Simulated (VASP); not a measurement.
# ScBC (P6_3/mmc) in VASP: further runs

ScBC is run at these levels: PBEsol; tasks: single point.

Everything below comes from runs of VASP 6.6.1. Logs are shortened: lines on timing, memory, paths and dates and some standing lists are left out, and cuts for length are marked.

## Step 1: The cell of the first run

Symmetry: P6_3/mmc, No. 194, hexagonal system. The conventional cell has a = 2.916 Å, b = 2.916 Å, c = 7.316 Å, α = 90.00°, β = 90.00°, γ = 120.00°. Within 3.3 Å of Sc (site symmetry -3m) lie 6 B at 2.49 Å and 6 C at 2.49 Å and 6 Sc at 2.92 Å. B (site symmetry -6m2) has 3 C at 1.68 Å within 2.2 Å. Within 2.2 Å of C (site symmetry -6m2) lie 3 B at 1.68 Å.

## Step 2: Single point, PBEsol

INCAR reads:

```
SYSTEM = ScBC
ALGO     = Normal         ! electronic algorithm
EDIFF    = 1E-6           ! SCF threshold, eV
ENCUT    = 600            ! plane-wave cutoff, eV
GGA      = PS             ! functional
GGA_COMPAT= .FALSE.      
ISIF     = 2              ! what is computed and relaxed
ISMEAR   = 1              ! smearing method
LASPH    = .TRUE.         ! aspherical terms in the spheres
LCHARG   = .FALSE.        ! write CHGCAR
LREAL    = .FALSE.        ! projectors in reciprocal space
LWAVE    = .FALSE.        ! write WAVECAR
NBANDS   = 27             ! bands
NELM     = 120            ! most SCF steps
PREC     = Accurate       ! precision mode
SIGMA    = 0.2            ! smearing width, eV
```

KPOINTS reads:

```
k-points
0
G
  8 8 3
  0 0 0
```

POSCAR reads:

```
ScBC
1.0
    2.9161490700      0.0000000000      0.0000000000
   -1.4580745350      2.5254591758      0.0000000000
    0.0000000000      0.0000000000      7.3161141400
Sc B C
2 2 2
Direct
    0.0000000000      0.0000000000      0.0000000000
    0.0000000000      0.0000000000      0.5000000000
    0.6666666667      0.3333333333      0.2500000000
    0.3333333333      0.6666666667      0.7500000000
    0.6666666667      0.3333333333      0.7500000000
    0.3333333333      0.6666666667      0.2500000000
```

Potentials or basis: VASP PAW PBE potentials, release 64 (Sc_sv, B, C).

Started as:

```bash
$ cat potpaw_PBE.64/Sc_sv/POTCAR potpaw_PBE.64/B/POTCAR potpaw_PBE.64/C/POTCAR > POTCAR
$ mpirun -np 1 vasp_std > vasp.out
```

OUTCAR:

```text
SYSTEM = ScBC
   EDIFF = 1E-6
   ENCUT = 600
   GGA = PS
   ISIF = 2
   ISMEAR = 1
   LASPH = .TRUE.
   LREAL = .FALSE.
   NELM = 120
   PREC = Accurate

 ion  position               nearest neighbor table
   1  0.000  0.000  0.000-   3 2.49   4 2.49   5 2.49   6 2.49   4 2.49   6 2.49   3 2.49   5 2.49
                             3 2.49   5 2.49   4 2.49   6 2.49
   2  0.000  0.000  0.500-   3 2.49   4 2.49   5 2.49   6 2.49   4 2.49   6 2.49   3 2.49   5 2.49
                             3 2.49   5 2.49   4 2.49   6 2.49
   3  0.667  0.333  0.250-   6 1.68   6 1.68   6 1.68   1 2.49   2 2.49   1 2.49   2 2.49   1 2.49
                             2 2.49
   4  0.333  0.667  0.750-   5 1.68   5 1.68   5 1.68   1 2.49   2 2.49   2 2.49   1 2.49   2 2.49
                             1 2.49
   5  0.667  0.333  0.750-   4 1.68   4 1.68   4 1.68   1 2.49   2 2.49   1 2.49   2 2.49   1 2.49
                             2 2.49
   6  0.333  0.667  0.250-   3 1.68   3 1.68   3 1.68   1 2.49   2 2.49   2 2.49   1 2.49   2 2.49
                             1 2.49

  LATTYP: Found a hexagonal cell.
 ALAT       =     2.9161490700
 C/A-ratio  =     2.5088272116

  Lattice vectors:

 A1 = (   2.9161490700,   0.0000000000,   0.0000000000)
 A2 = (  -1.4580745350,   2.5254591758,   0.0000000000)
 A3 = (   0.0000000000,   0.0000000000,   7.3161141400)

Analysis of symmetry for initial positions (statically):
=====================================================================
 Subroutine PRICEL returns:
 Original cell was already a primitive cell.

 Routine SETGRP: Setting up the symmetry group for a
 hexagonal supercell.

 Subroutine GETGRP returns: Found 24 space group operations
 (whereof 12 operations were pure point group operations)
 out of a pool of 24 trial point group operations.

The static configuration has the point symmetry D_3d.
 The point group associated with its full space group is D_6h.

Analysis of symmetry for dynamics (positions and initial velocities):
=====================================================================
 Subroutine PRICEL returns:
 Original cell was already a primitive cell.

 Routine SETGRP: Setting up the symmetry group for a
 hexagonal supercell.

 Subroutine GETGRP returns: Found 24 space group operations
 (whereof 12 operations were pure point group operations)
 out of a pool of 24 trial point group operations.

The dynamic configuration has the point symmetry D_3d.
 The point group associated with its full space group is D_6h.

 Subroutine INISYM returns: Found 24 space group operations
 (whereof 12 operations are pure point group operations),
 and found     1 'primitive' translations

----------------------------------------------------------------------------------------

                                     Primitive cell

  volume of cell :      53.8804

  direct lattice vectors                    reciprocal lattice vectors
     2.916149070  0.000000000  0.000000000     0.342917998  0.197983798  0.000000000
    -1.458074535  2.525459176  0.000000000     0.000000000  0.395967597  0.000000000
     0.000000000  0.000000000  7.316114140     0.000000000  0.000000000  0.136684582

  length of vectors
     2.916149070  2.916149070  7.316114140     0.395967597  0.395967597  0.136684582

  position of ions in fractional coordinates (direct lattice)
     0.000000000  0.000000000  0.000000000
     0.000000000  0.000000000  0.500000000
     0.666666667  0.333333333  0.250000000
     0.333333333  0.666666667  0.750000000
     0.666666667  0.333333333  0.750000000
     0.333333333  0.666666667  0.250000000

  ion indices of the primitive-cell ions
   primitive index   ion index
                 1           1
                 2           2
                 3           3
                 4           4
                 5           5
                 6           6

----------------------------------------------------------------------------------------

 KPOINTS: k-points

Automatic generation of k-mesh.
 Grid dimensions read from file:
 generate k-points for:    8    8    3

 Generating k-lattice:

  Cartesian coordinates                     Fractional coordinates (reciprocal lattice)
     0.042864750  0.024747975  0.000000000     0.125000000  0.000000000  0.000000000
     0.000000000  0.049495950  0.000000000     0.000000000  0.125000000  0.000000000
     0.000000000  0.000000000  0.045561527     0.000000000  0.000000000  0.333333333

  Length of vectors
     0.049495950  0.049495950  0.045561527

  Shift w.r.t. Gamma in fractional coordinates (k-lattice)
     0.000000000  0.000000000  0.000000000

 Subroutine IBZKPT returns following result:
 ===========================================

 Found     20 irreducible k-points:

 Following reciprocal coordinates:
            Coordinates               Weight
  0.000000  0.000000  0.000000      1.000000
  0.125000  0.000000  0.000000      6.000000
  0.250000  0.000000  0.000000      6.000000
  0.375000  0.000000  0.000000      6.000000
  0.500000  0.000000  0.000000      3.000000
  0.125000  0.125000  0.000000      6.000000
[... 12 lines left out ...]
  0.250000  0.250000  0.333333     12.000000
  0.375000  0.250000  0.333333     12.000000
   k-points           NKPTS =     20   k-points in BZ     NKDIM =     20   number of bands    NBANDS=     27
   number of dos      NEDOS =    301   number of ions     NIONS =      6
   total plane-waves  NPLWV =  34560
   dimension x,y,z NGX =    24 NGY =   24 NGZ =   60
   dimension x,y,z NGXF=    48 NGYF=   48 NGZF=  120
   ions per type =               2   2   2
   NGX,Y,Z   is equivalent  to a cutoff of  13.68, 13.68, 13.63 a.u.
   NGXF,Y,Z  is equivalent  to a cutoff of  27.36, 27.36, 27.27 a.u.
 SYSTEM =  ScBC
   PREC   = accura    normal or accurate (medium, high low for compatibility)
   ISTART =      0    job   : 0-new  1-cont  2-samecut
   ICHARG =      2    charge: 1-file 2-atom 10-const
   ISPIN  =      1    spin polarized calculation?
   LNONCOLLINEAR =      F non collinear calculations
   LSORBIT =      F    spin-orbit coupling
   LASPH  =      T    aspherical Exc in radial PAW
   ENCUT  =  600.0 eV  44.10 Ry    6.64 a.u.   5.82  5.82 14.61*2*pi/ulx,y,z
   NELM   =    120;   NELMIN=  2; NELMDL= -5     # of ELM steps
   EDIFF  = 0.1E-05   stopping-criterion for ELM
   LREAL  =      F    real-space projection
   EDIFFG = 0.1E-04   stopping-criterion for IOM
   NSW    =      0    number of steps for IOM
   IBRION =     -1    ionic relax: 0-MD 1-quasi-New 2-CG
   NFREE  =      0    steps in history (QN), initial steepest desc. (CG)
   ISIF   =      2    stress and relaxation
   ISYM   =      2    0-nonsym 1-usesym 2-fastsym
   POTIM  = 0.5000    time-step for ionic-motion
   TEBEG  =    0.0;   TEEND  =   0.0 temperature during run
   PSTRESS=    0.0 pullay stress
   NELECT =      36.0000    total number of electrons
   NUPDOWN=      -1.0000    fix difference up-down
   EMIN   =  10.00;   EMAX   =-10.00  energy-range for DOS
   EFERMI =   0.00;   METHOD = LEGACY
   ISMEAR =     1;   SIGMA  =   0.20  broadening in eV -4-tet -1-fermi 0-gaus
   EFERMI_NEDOS =   21; number of points for ismear=-14 and -15
   IALGO  =     38    algorithm
   IMIX   =      4    mixing-type and parameters
     AMIX     =   0.40;   BMIX     =  1.00
     AMIX_MAG =   1.60;   BMIX_MAG =  1.00
  volume/ion in A,a.u.               =       8.98        60.60
  Fermi-wavevector in a.u.,A,eV,Ry     =   1.431195  2.704566 27.869074  2.048319
  Thomas-Fermi vector in A             =   2.550958
   LORBIT       =      0    0 simple, 1 ext, 2 COOP (PROOUT), +10 PAW based schemes
   GGA     = PS    functional components
   LHFCALC =     F    Hartree Fock is set to
   AEXX    =    0.0000 exact exchange contribution
   IVDW    =     0    specifies the selected vdW correction
   LEPSILON=     F    determine dielectric tensor
   LRPA    =     F    only Hartree local field effects (RPA)
 non-spin polarized calculation
 Methfessel and Paxton  Order N= 1 SIGMA  =   0.20
  energy-cutoff  :      600.00
  volume of cell :       53.88
 maximum number of plane-waves:      1816
 NGX is ok and might be reduce to    24
   NGX = 11   NGY = 11   NGZ = 29

 number of electron      35.9999997 magnetization

 Free energy of the ion-electron system (eV)
  ---------------------------------------------------
  ext. energy  EPLUGINS =         0.00000000
  ---------------------------------------------------
  free energy    TOTEN  =       -50.83274123 eV

  energy without entropy =      -50.83169945  energy(sigma->0) =      -50.83239397

 E-fermi :   8.5286     XC(G=0): -12.6576

 val. band max:        8.5117668886   @ k =   0.1250   0.0000   0.3333
 cond. band min:       8.9881335402   @ k =   0.1250   0.1250   0.3333
 fundamental gap:      0.4763666516
 Fermi energy:         8.5286424880

 k-point     1 :       0.0000    0.0000    0.0000
  band No.  band energies     occupation
      1     -40.3518      2.00000
      2     -40.3424      2.00000
      3     -19.5614      2.00000
      4     -19.3319      2.00000
      5     -18.6204      2.00000
      6     -18.6204      2.00000
[... 19 lines left out ...]
     26      12.0422     -0.00000
     27      13.2422      0.00000

 k-point     2 :       0.1250    0.0000    0.0000
  band No.  band energies     occupation
      1     -40.3273      2.00000
      2     -40.3182      2.00000
      3     -19.5188      2.00000
      4     -19.3016      2.00000
      5     -18.7769      2.00000
      6     -18.7614      2.00000
[... 19 lines left out ...]
     26      12.0813     -0.00000
     27      13.2100      0.00000

 k-point     3 :       0.2500    0.0000    0.0000
  band No.  band energies     occupation
      1     -40.2676      2.00000
      2     -40.2591      2.00000
      3     -19.4149      2.00000
      4     -19.2279      2.00000
      5     -19.1391      2.00000
      6     -19.1111      2.00000
[... 474 lines left out ...]
      1     -40.1802      2.00000
      2     -40.1763      2.00000
      3     -19.4246      2.00000
      4     -19.4068      2.00000
      5     -19.2299      2.00000
      6     -19.1585      2.00000
[... 19 lines left out ...]
     26      13.8307      0.00000
     27      14.3552      0.00000

 k-point    20 :       0.3750    0.2500    0.3333
  band No.  band energies     occupation
      1     -40.1623      2.00000
      2     -40.1586      2.00000
      3     -19.4290      2.00000
      4     -19.4113      2.00000
      5     -19.2014      2.00000
      6     -19.1579      2.00000
[... 19 lines left out ...]
     26      14.0334      0.00000
     27      14.5885      0.00000

------------------------ aborting loop because EDIFF is reached ----------------------------------------

  FORCE on cell =-STRESS in cart. coord.  units (eV):
  Direction    XX          YY          ZZ          XY          YZ          ZX
  --------------------------------------------------------------------------------------
  -------------------------------------------------------------------------------------
  Total       -1.5953045     -1.5953045     -2.1394965      0.0000000      0.0000000      0.0000000
  in kB      -47.4377017    -47.4377017    -63.6196990      0.0000000      0.0000000      0.0000000
  external PRESSURE =     -52.8317008 kB  Pullay stress =       0.0000000 kB

 VOLUME and BASIS-vectors are now :
 -----------------------------------------------------------------------------
  energy-cutoff  :      600.00
  volume of cell :       53.88
      direct lattice vectors                 reciprocal lattice vectors
     2.916149070  0.000000000  0.000000000     0.342917998  0.197983798  0.000000000
    -1.458074535  2.525459176  0.000000000     0.000000000  0.395967597  0.000000000
     0.000000000  0.000000000  7.316114140     0.000000000  0.000000000  0.136684582

 POSITION                                       TOTAL-FORCE (eV/Angst)
 -----------------------------------------------------------------------------------
      0.00000      0.00000      0.00000         0.000000     -0.000000      0.000000
      0.00000      0.00000      3.65806         0.000000     -0.000000      0.000000
      1.45807      0.84182      1.82903         0.000000      0.000000      0.000000
     -0.00000      1.68364      5.48709        -0.000000     -0.000000      0.000000
      1.45807      0.84182      5.48709        -0.000000     -0.000000     -0.000000
     -0.00000      1.68364      1.82903         0.000000     -0.000000      0.000000
 -----------------------------------------------------------------------------------
    total drift:                               -0.000000      0.000000      0.000000

  FREE ENERGIE OF THE ION-ELECTRON SYSTEM (eV)
  ---------------------------------------------------
  free  energy   TOTEN  =       -50.8327412313 eV

  energy  without entropy=      -50.8316994497  energy(sigma->0) =      -50.83239397
```

It took 96 s on 1 thread of Intel Xeon 8259CL, shared host; peak memory 0.16 GiB.

What came out:

| Property | Result |
| --- | --- |
| Free energy | -50.8327 eV |
| Pressure | -5.3 GPa |
| Band gap on the k mesh | zero (bands 18 and 19 overlap by 0.88 eV) |

Caveat: the cell stands under tension; the PAW data sets were made with another functional, which shifts forces and pressure a little.

## Step 3: Single point, PBEsol

INCAR reads:

```
PREC = Accurate ; ENCUT = 600
EDIFF = 1E-6 ; ISMEAR = 1
SIGMA = 0.1 ; LREAL = F
LASPH = T ; NELM = 120
ALGO = Normal ; ISIF = 2
LWAVE = F ; LCHARG = F
GGA = PS ; NBANDS = 27
GGA_COMPAT = F
```

KPOINTS reads:

```
regular mesh
0
Gamma
  8 8 3
```

POSCAR is that of step 2.

Potentials or basis: VASP PAW PBE potentials, release 64 (Sc_sv, B, C).

Started as:

```bash
$ cat potpaw_PBE.64/Sc_sv/POTCAR potpaw_PBE.64/B/POTCAR potpaw_PBE.64/C/POTCAR > POTCAR
$ mpirun -np 1 vasp_std > vasp.out
```

Run time: 88 s. Hardware: 1 thread of Intel Xeon 8259CL, shared host; peak memory 0.16 GiB.

Results (log left out):

```yaml
Free_energy: -50.8315 eV
Pressure: -5.3 GPa
Band_gap_on_the_k_mesh: zero (bands 18 and 19 overlap by 0.88 eV)
```

Stress tensor (GPa, compression positive):
```
-4.83  0.00  0.00
 0.00 -4.83  0.00
 0.00  0.00 -6.18
```

Levels at points of the mesh, in eV from the Fermi level:
| k point | band 14 | band 15 | band 16 | band 17 | band 18 | band 19 | band 20 | band 21 | band 22 | band 23 |
| --- | --- | --- | --- | --- | --- | --- | --- | --- | --- | --- |
| (0.00, 0.00, 0.00) | -3.45 | -2.89 | -2.89 | -2.28 | 0.50 | 1.35 | 1.35 | 1.56 | 1.56 | 2.95 |
| (0.50, 0.00, 0.00) | -5.24 | -5.11 | -3.78 | -3.72 | -2.03 | 0.87 | 2.49 | 2.55 | 3.15 | 3.30 |

Caveat: the cell stands under tension; the PAW data sets were made with another functional, which shifts forces and pressure a little.

The gap in the log of VASP goes by the Fermi energy; the results here count the filled bands.